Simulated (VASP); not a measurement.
# HgPt (P4/mmm) in VASP: notebook

Runs on HgPt. Level: PBEsol. Tasks: single point.

Everything below comes from runs of VASP 6.6.1. Logs are shortened: lines on timing, memory, paths and dates and some standing lists are left out, and cuts for length are marked.

**1. The cell of the first run**

It takes space group P4/mmm (No. 123, tetragonal). Conventional cell: a = 3.007 Å, b = 3.007 Å, c = 3.910 Å, α = 90.00°, β = 90.00°, γ = 90.00°. Within 4.0 Å of Hg (site symmetry 4/mmm) lie 8 Pt at 2.89 Å and 6 Hg at 3.01 to 3.91 Å. Pt (site symmetry 4/mmm) has 8 Hg at 2.89 Å and 6 Pt at 3.01 to 3.91 Å within 4.0 Å.

**2. Single point, PBEsol (17.67 Å³/atom)**

Input file INCAR:

```
SYSTEM = HgPt
PREC = Accurate
ENCUT = 570
EDIFF = 1E-6
ISMEAR = 0
SIGMA = 0.1
LREAL = .FALSE.
LASPH = .TRUE.
NELM = 120
ALGO = Normal
ISIF = 2
LWAVE = .FALSE.
LCHARG = .TRUE.
GGA = PS
LELF = .TRUE.
LVHAR = .TRUE.
NBANDS = 26
GGA_COMPAT = .FALSE.
```

Input file KPOINTS:

```
regular mesh
0
G
  14 14 12
  0 0 0
```

Input file POSCAR:

```
HgPt
1.0
    3.0065831671      0.0000000000      0.0000000000
    0.0000000000      3.0065831671      0.0000000000
    0.0000000000      0.0000000000      3.9101392198
Hg Pt
1 1
Direct
    0.0000000000      0.0000000000      0.0000000000
    0.5000000000      0.5000000000      0.5000000000
```

Potentials or basis: VASP PAW PBE potentials, release 64 (Hg_sv_GW, Pt_sv_GW).

The run is started by

```sh
$ cat potpaw_PBE.64/Hg_sv_GW/POTCAR potpaw_PBE.64/Pt_sv_GW/POTCAR > POTCAR
$ mpirun -np 1 vasp_std > vasp.out
```

OUTCAR:

```text
SYSTEM = HgPt
   PREC = Accurate
   ENCUT = 570
   EDIFF = 1E-6
   ISMEAR = 0
   LREAL = .FALSE.
   LASPH = .TRUE.
   NELM = 120
   ISIF = 2
   GGA = PS

 ion  position               nearest neighbor table
   1  0.000  0.000  0.000-   2 2.89   2 2.89   2 2.89   2 2.89   2 2.89   2 2.89   2 2.89   2 2.89

   2  0.500  0.500  0.500-   1 2.89   1 2.89   1 2.89   1 2.89   1 2.89   1 2.89   1 2.89   1 2.89

  LATTYP: Found a simple tetragonal cell.
 ALAT       =     3.0065831671
 C/A-ratio  =     1.3005258802

  Lattice vectors:

 A1 = (   3.0065831671,   0.0000000000,   0.0000000000)
 A2 = (   0.0000000000,   3.0065831671,   0.0000000000)
 A3 = (   0.0000000000,   0.0000000000,   3.9101392198)

Analysis of symmetry for initial positions (statically):
=====================================================================
 Subroutine PRICEL returns:
 Original cell was already a primitive cell.

 Routine SETGRP: Setting up the symmetry group for a
 simple tetragonal supercell.

 Subroutine GETGRP returns: Found 16 space group operations
 (whereof 16 operations were pure point group operations)
 out of a pool of 16 trial point group operations.

The static configuration has the point symmetry D_4h.

Analysis of symmetry for dynamics (positions and initial velocities):
=====================================================================
 Subroutine PRICEL returns:
 Original cell was already a primitive cell.

 Routine SETGRP: Setting up the symmetry group for a
 simple tetragonal supercell.

 Subroutine GETGRP returns: Found 16 space group operations
 (whereof 16 operations were pure point group operations)
 out of a pool of 16 trial point group operations.

The dynamic configuration has the point symmetry D_4h.

 Subroutine INISYM returns: Found 16 space group operations
 (whereof 16 operations are pure point group operations),
 and found     1 'primitive' translations

----------------------------------------------------------------------------------------

                                     Primitive cell

  volume of cell :      35.3459

  direct lattice vectors                    reciprocal lattice vectors
     3.006583167  0.000000000  0.000000000     0.332603472  0.000000000  0.000000000
     0.000000000  3.006583167  0.000000000     0.000000000  0.332603472  0.000000000
     0.000000000  0.000000000  3.910139220     0.000000000  0.000000000  0.255745370

  length of vectors
     3.006583167  3.006583167  3.910139220     0.332603472  0.332603472  0.255745370

  position of ions in fractional coordinates (direct lattice)
     0.000000000  0.000000000  0.000000000
     0.500000000  0.500000000  0.500000000

  ion indices of the primitive-cell ions
   primitive index   ion index
                 1           1
                 2           2

----------------------------------------------------------------------------------------

 KPOINTS: regular mesh

Automatic generation of k-mesh.
 Grid dimensions read from file:
 generate k-points for:   14   14   12

 Generating k-lattice:

  Cartesian coordinates                     Fractional coordinates (reciprocal lattice)
     0.023757391  0.000000000  0.000000000     0.071428571  0.000000000  0.000000000
     0.000000000  0.023757391  0.000000000     0.000000000  0.071428571  0.000000000
     0.000000000  0.000000000  0.021312114     0.000000000  0.000000000  0.083333333

  Length of vectors
     0.023757391  0.023757391  0.021312114

  Shift w.r.t. Gamma in fractional coordinates (k-lattice)
     0.000000000  0.000000000  0.000000000

 Subroutine IBZKPT returns following result:
 ===========================================

 Found    252 irreducible k-points:

 Following reciprocal coordinates:
            Coordinates               Weight
  0.000000  0.000000  0.000000      1.000000
  0.071429  0.000000  0.000000      4.000000
  0.142857  0.000000  0.000000      4.000000
  0.214286  0.000000  0.000000      4.000000
  0.285714  0.000000  0.000000      4.000000
  0.357143  0.000000  0.000000      4.000000
[... 16 lines left out ...]
  0.285714  0.214286  0.000000      8.000000
  0.357143  0.214286  0.000000      8.000000
 [... further k-points ...]
   k-points           NKPTS =    252   k-points in BZ     NKDIM =    252   number of bands    NBANDS=     26
   number of dos      NEDOS =    301   number of ions     NIONS =      2
   total plane-waves  NPLWV =  17280
   dimension x,y,z NGX =    24 NGY =   24 NGZ =   30
   dimension x,y,z NGXF=    48 NGYF=   48 NGZF=   60
   ions per type =               1   1
   NGX,Y,Z   is equivalent  to a cutoff of  13.27, 13.27, 12.75 a.u.
   NGXF,Y,Z  is equivalent  to a cutoff of  26.54, 26.54, 25.51 a.u.
 SYSTEM =  HgPt
   PREC   = accura    normal or accurate (medium, high low for compatibility)
   ISTART =      0    job   : 0-new  1-cont  2-samecut
   ICHARG =      2    charge: 1-file 2-atom 10-const
   ISPIN  =      1    spin polarized calculation?
   LNONCOLLINEAR =      F non collinear calculations
   LSORBIT =      F    spin-orbit coupling
   LASPH  =      T    aspherical Exc in radial PAW
   ENCUT  =  570.0 eV  41.89 Ry    6.47 a.u.   5.85  5.85  7.61*2*pi/ulx,y,z
   NELM   =    120;   NELMIN=  2; NELMDL= -5     # of ELM steps
   EDIFF  = 0.1E-05   stopping-criterion for ELM
   LREAL  =      F    real-space projection
   EDIFFG = 0.1E-04   stopping-criterion for IOM
   NSW    =      0    number of steps for IOM
   IBRION =     -1    ionic relax: 0-MD 1-quasi-New 2-CG
   NFREE  =      0    steps in history (QN), initial steepest desc. (CG)
   ISIF   =      2    stress and relaxation
   ISYM   =      2    0-nonsym 1-usesym 2-fastsym
   POTIM  = 0.5000    time-step for ionic-motion
   TEBEG  =    0.0;   TEEND  =   0.0 temperature during run
   PSTRESS=    0.0 pullay stress
   NELECT =      38.0000    total number of electrons
   NUPDOWN=      -1.0000    fix difference up-down
   EMIN   =  10.00;   EMAX   =-10.00  energy-range for DOS
   EFERMI =   0.00;   METHOD = LEGACY
   ISMEAR =     0;   SIGMA  =   0.10  broadening in eV -4-tet -1-fermi 0-gaus
   EFERMI_NEDOS =   21; number of points for ismear=-14 and -15
   IALGO  =     38    algorithm
   IMIX   =      4    mixing-type and parameters
     AMIX     =   0.40;   BMIX     =  1.00
     AMIX_MAG =   1.60;   BMIX_MAG =  1.00
  volume/ion in A,a.u.               =      17.67       119.26
  Fermi-wavevector in a.u.,A,eV,Ry     =   1.677090  3.169241 38.268185  2.812632
  Thomas-Fermi vector in A             =   2.761418
   LORBIT       =      0    0 simple, 1 ext, 2 COOP (PROOUT), +10 PAW based schemes
   GGA     = PS    functional components
   LHFCALC =     F    Hartree Fock is set to
   AEXX    =    0.0000 exact exchange contribution
   IVDW    =     0    specifies the selected vdW correction
   LEPSILON=     F    determine dielectric tensor
   LRPA    =     F    only Hartree local field effects (RPA)
 non-spin polarized calculation
 Gauss-broadening in eV      SIGMA  =   0.10
  energy-cutoff  :      570.00
  volume of cell :       35.35
 maximum number of plane-waves:      1128
 NGX is ok and might be reduce to    24
   NGX = 11   NGY = 11   NGZ = 15

 number of electron      38.0000007 magnetization

 Free energy of the ion-electron system (eV)
  ---------------------------------------------------
  ext. energy  EPLUGINS =         0.00000000
  ---------------------------------------------------
  free energy    TOTEN  =        -7.57938115 eV

  energy without entropy =       -7.57664893  energy(sigma->0) =       -7.57801504

 E-fermi :   8.6135     XC(G=0): -13.2828

 val. band max:        8.6092078772   @ k =   0.5000   0.2143   0.2500
 cond. band min:       8.6144543872   @ k =   0.5000   0.5000   0.0000
 fundamental gap:      0.0052465101
 Fermi energy:         8.6134839075

 k-point     1 :       0.0000    0.0000    0.0000
  band No.  band energies     occupation
      1    -106.5800      2.00000
      2     -89.3519      2.00000
      3     -54.8625      2.00000
      4     -54.8625      2.00000
      5     -54.8534      2.00000
      6     -43.5003      2.00000
[... 18 lines left out ...]
     25      24.0145      0.00000
     26      25.9539      0.00000

 k-point     2 :       0.0714    0.0000    0.0000
  band No.  band energies     occupation
      1    -106.5799      2.00000
      2     -89.3524      2.00000
      3     -54.8650      2.00000
      4     -54.8624      2.00000
      5     -54.8532      2.00000
      6     -43.5003      2.00000
[... 18 lines left out ...]
     25      24.3402      0.00000
     26      25.4513      0.00000

 k-point     3 :       0.1429    0.0000    0.0000
  band No.  band energies     occupation
      1    -106.5798      2.00000
      2     -89.3521      2.00000
      3     -54.8716      2.00000
      4     -54.8620      2.00000
      5     -54.8526      2.00000
      6     -43.4992      2.00000
[... 18 lines left out ...]
     25      24.1586      0.00000
     26      24.9367      0.00000

 k-point     4 :       0.2143    0.0000    0.0000
  band No.  band energies     occupation
      1    -106.5795      2.00000
      2     -89.3514      2.00000
      3     -54.8810      2.00000
      4     -54.8612      2.00000
      5     -54.8518      2.00000
      6     -43.4977      2.00000
[... 18 lines left out ...]
     25      23.4102      0.00000
     26      24.7713      0.00000

 k-point     5 :       0.2857    0.0000    0.0000
  band No.  band energies     occupation
      1    -106.5792      2.00000
      2     -89.3506      2.00000
      3     -54.8915      2.00000
      4     -54.8605      2.00000
      5     -54.8509      2.00000
      6     -43.4959      2.00000
[... 18 lines left out ...]
     25      22.9750      0.00000
     26      24.4716      0.00000

 k-point     6 :       0.3571    0.0000    0.0000
  band No.  band energies     occupation
      1    -106.5790      2.00000
      2     -89.3499      2.00000
      3     -54.9010      2.00000
      4     -54.8598      2.00000
      5     -54.8500      2.00000
      6     -43.5109      2.00000
[... 427 lines left out ...]
 k-point    21 :       0.5000    0.1429    0.0000
  band No.  band energies     occupation
      1    -106.5785      2.00000
      2     -89.3486      2.00000
      3     -54.9091      2.00000
      4     -54.8680      2.00000
      5     -54.8485      2.00000
      6     -43.5277      2.00000
[... 18 lines left out ...]
     25      20.5889      0.00000
     26      21.5843      0.00000

 k-point    22 :       0.2143    0.2143    0.0000
  band No.  band energies     occupation
      1    -106.5790      2.00000
      2     -89.3503      2.00000
      3     -54.8797      2.00000
      4     -54.8795      2.00000
      5     -54.8502      2.00000
      6     -43.4946      2.00000
[... 18 lines left out ...]
     25      24.1430      0.00000
     26      24.1498      0.00000

 k-point    23 :       0.2857    0.2143    0.0000
  band No.  band energies     occupation
      1    -106.5787      2.00000
      2     -89.3495      2.00000
      3     -54.8901      2.00000
      4     -54.8788      2.00000
      5     -54.8493      2.00000
      6     -43.4926      2.00000
[... 18 lines left out ...]
     25      22.9061      0.00000
     26      23.0515      0.00000

 k-point    24 :       0.3571    0.2143    0.0000
  band No.  band energies     occupation
      1    -106.5785      2.00000
      2     -89.3487      2.00000
      3     -54.8995      2.00000
      4     -54.8781      2.00000
      5     -54.8485      2.00000
      6     -43.5072      2.00000
[... 18 lines left out ...]
     25      21.5307      0.00000
     26      21.8538      0.00000

 [... further k-points ...]

------------------------ aborting loop because EDIFF is reached ----------------------------------------

  FORCE on cell =-STRESS in cart. coord.  units (eV):
  Direction    XX          YY          ZZ          XY          YZ          ZX
  --------------------------------------------------------------------------------------
  -------------------------------------------------------------------------------------
  Total       -1.2131692     -1.2131692     -1.2214063      0.0000000     -0.0000000      0.0000000
  in kB      -54.9912138    -54.9912138    -55.3645885      0.0000000     -0.0000000      0.0000000
  external PRESSURE =     -55.1156720 kB  Pullay stress =       0.0000000 kB

 VOLUME and BASIS-vectors are now :
 -----------------------------------------------------------------------------
  energy-cutoff  :      570.00
  volume of cell :       35.35
      direct lattice vectors                 reciprocal lattice vectors
     3.006583167  0.000000000  0.000000000     0.332603472  0.000000000  0.000000000
     0.000000000  3.006583167  0.000000000     0.000000000  0.332603472  0.000000000
     0.000000000  0.000000000  3.910139220     0.000000000  0.000000000  0.255745370

 POSITION                                       TOTAL-FORCE (eV/Angst)
 -----------------------------------------------------------------------------------
      0.00000      0.00000      0.00000         0.000000      0.000000      0.000000
      1.50329      1.50329      1.95507         0.000000      0.000000      0.000000
 -----------------------------------------------------------------------------------
    total drift:                                0.000000      0.000000     -0.000000

  FREE ENERGIE OF THE ION-ELECTRON SYSTEM (eV)
  ---------------------------------------------------
  free  energy   TOTEN  =        -7.5793811481 eV

  energy  without entropy=       -7.5766489317  energy(sigma->0) =       -7.57801504
```

It took 2 min on 1 thread of Intel Xeon 6975P-C (Granite Rapids), shared host; peak memory 0.41 GiB.

Results:

| Quantity | Value |
| --- | --- |
| Free energy | -7.5794 eV |
| Pressure | -5.5 GPa |
| Band gap on the k mesh | zero (bands 19 and 20 overlap by 3.78 eV) |

Levels at points of the mesh, in eV from the Fermi level:
```
           k point  band 16  band 17  band 18  band 19  band 20  band 21  band 22  band 23
(0.00, 0.00, 0.00)    -2.89    -1.11    -1.11    -0.82     1.51     6.20     8.29     8.29
(0.50, 0.00, 0.00)    -3.60    -3.42    -2.22    -1.60     0.79     8.43     9.30     9.85
(0.50, 0.50, 0.00)    -1.50    -1.39     0.00     0.01     0.01     3.78     5.05     9.19
(0.00, 0.00, 0.50)    -4.14    -2.25    -2.06    -2.06    -0.97    13.16    13.16    13.97
(0.50, 0.00, 0.50)    -1.70    -1.48    -1.11    -1.05    -1.01     2.44     2.94    12.98
(0.50, 0.50, 0.50)    -4.16    -1.58     0.01     1.59     4.85     5.84     5.84     5.84
```

Caveat: the cell stands under tension; the PAW data sets were made with another functional, which shifts forces and pressure a little; spin-orbit coupling is left out, which moves the levels of the heavy elements.

**3. Single point, PBEsol (15.61 Å³/atom)**

This run uses another cell than the first one, of 15.61 Å³/atom.

Input file INCAR:

```
SYSTEM = HgPt
PREC     = Accurate       ! precision mode
ENCUT    = 570            ! plane-wave cutoff, eV
EDIFF    = 1E-6           ! SCF threshold, eV
ISMEAR   = 0              ! smearing method
SIGMA    = 0.1            ! smearing width, eV
LREAL    = .False.        ! projectors in reciprocal space
LASPH    = .True.         ! aspherical terms in the spheres
NELM     = 120            ! most SCF steps
ALGO     = Normal         ! electronic algorithm
ISIF     = 2              ! what is computed and relaxed
LWAVE    = .False.        ! write WAVECAR
LCHARG   = .True.         ! write CHGCAR
GGA      = PS             ! functional
LELF     = .True.         ! ELF
LVHAR    = .True.       
NBANDS   = 26             ! bands
GGA_COMPAT= .False.
```

Input file KPOINTS:

```
regular mesh
0
Gamma
  14 14 12
  0 0 0
```

Input file POSCAR:

```
HgPt
1.0
    2.8812573004      0.0000000000      0.0000000000
    0.0000000000      2.8812573004      0.0000000000
    0.0000000000      0.0000000000      3.7616531252
Hg Pt
1 1
Direct
    0.0000000000      0.0000000000      0.0000000000
    0.5000000000      0.5000000000      0.5000000000
```

Potentials or basis: VASP PAW PBE potentials, release 64 (Hg_sv_GW, Pt_sv_GW).

The run is started by

```sh
$ cat potpaw_PBE.64/Hg_sv_GW/POTCAR potpaw_PBE.64/Pt_sv_GW/POTCAR > POTCAR
$ mpirun -np 1 vasp_std > vasp.out
```

Run time: 1.8 min. Hardware: 1 thread of Intel Xeon Platinum 8559C (Emerald Rapids), shared host; peak memory 0.38 GiB.

The run converged. Its results:

| Property | Result |
| --- | --- |
| Free energy | -7.4014 eV |
| Pressure | 21.1 GPa |
| Band gap on the k mesh | zero (bands 19 and 20 overlap by 4.11 eV) |

Levels at points of the mesh, in eV from the Fermi level:
| k point | band 16 | band 17 | band 18 | band 19 | band 20 | band 21 | band 22 | band 23 |
| --- | --- | --- | --- | --- | --- | --- | --- | --- |
| (0.00, 0.00, 0.00) | -3.33 | -1.24 | -1.24 | -0.96 | 1.18 | 7.31 | 8.60 | 8.60 |
| (0.50, 0.00, 0.00) | -4.47 | -3.50 | -2.74 | -1.97 | 0.97 | 9.06 | 10.05 | 10.73 |
| (0.50, 0.50, 0.00) | -1.60 | -1.52 | -0.42 | -0.42 | 0.05 | 4.73 | 6.01 | 9.55 |
| (0.00, 0.00, 0.50) | -5.09 | -2.80 | -2.53 | -2.53 | -1.18 | 14.23 | 14.23 | 14.67 |
| (0.50, 0.00, 0.50) | -2.37 | -1.69 | -1.64 | -1.24 | -1.13 | 3.07 | 3.60 | 12.83 |
| (0.50, 0.50, 0.50) | -5.07 | -1.97 | 0.06 | 2.07 | 5.56 | 6.26 | 6.26 | 6.26 |

Caveat: the cell stands under pressure; the PAW data sets were made with another functional, which shifts forces and pressure a little; spin-orbit coupling is left out, which moves the levels of the heavy elements.

(Continued in part 2 of 2.)

The gap in the log of VASP goes by the Fermi energy; the results here count the filled bands.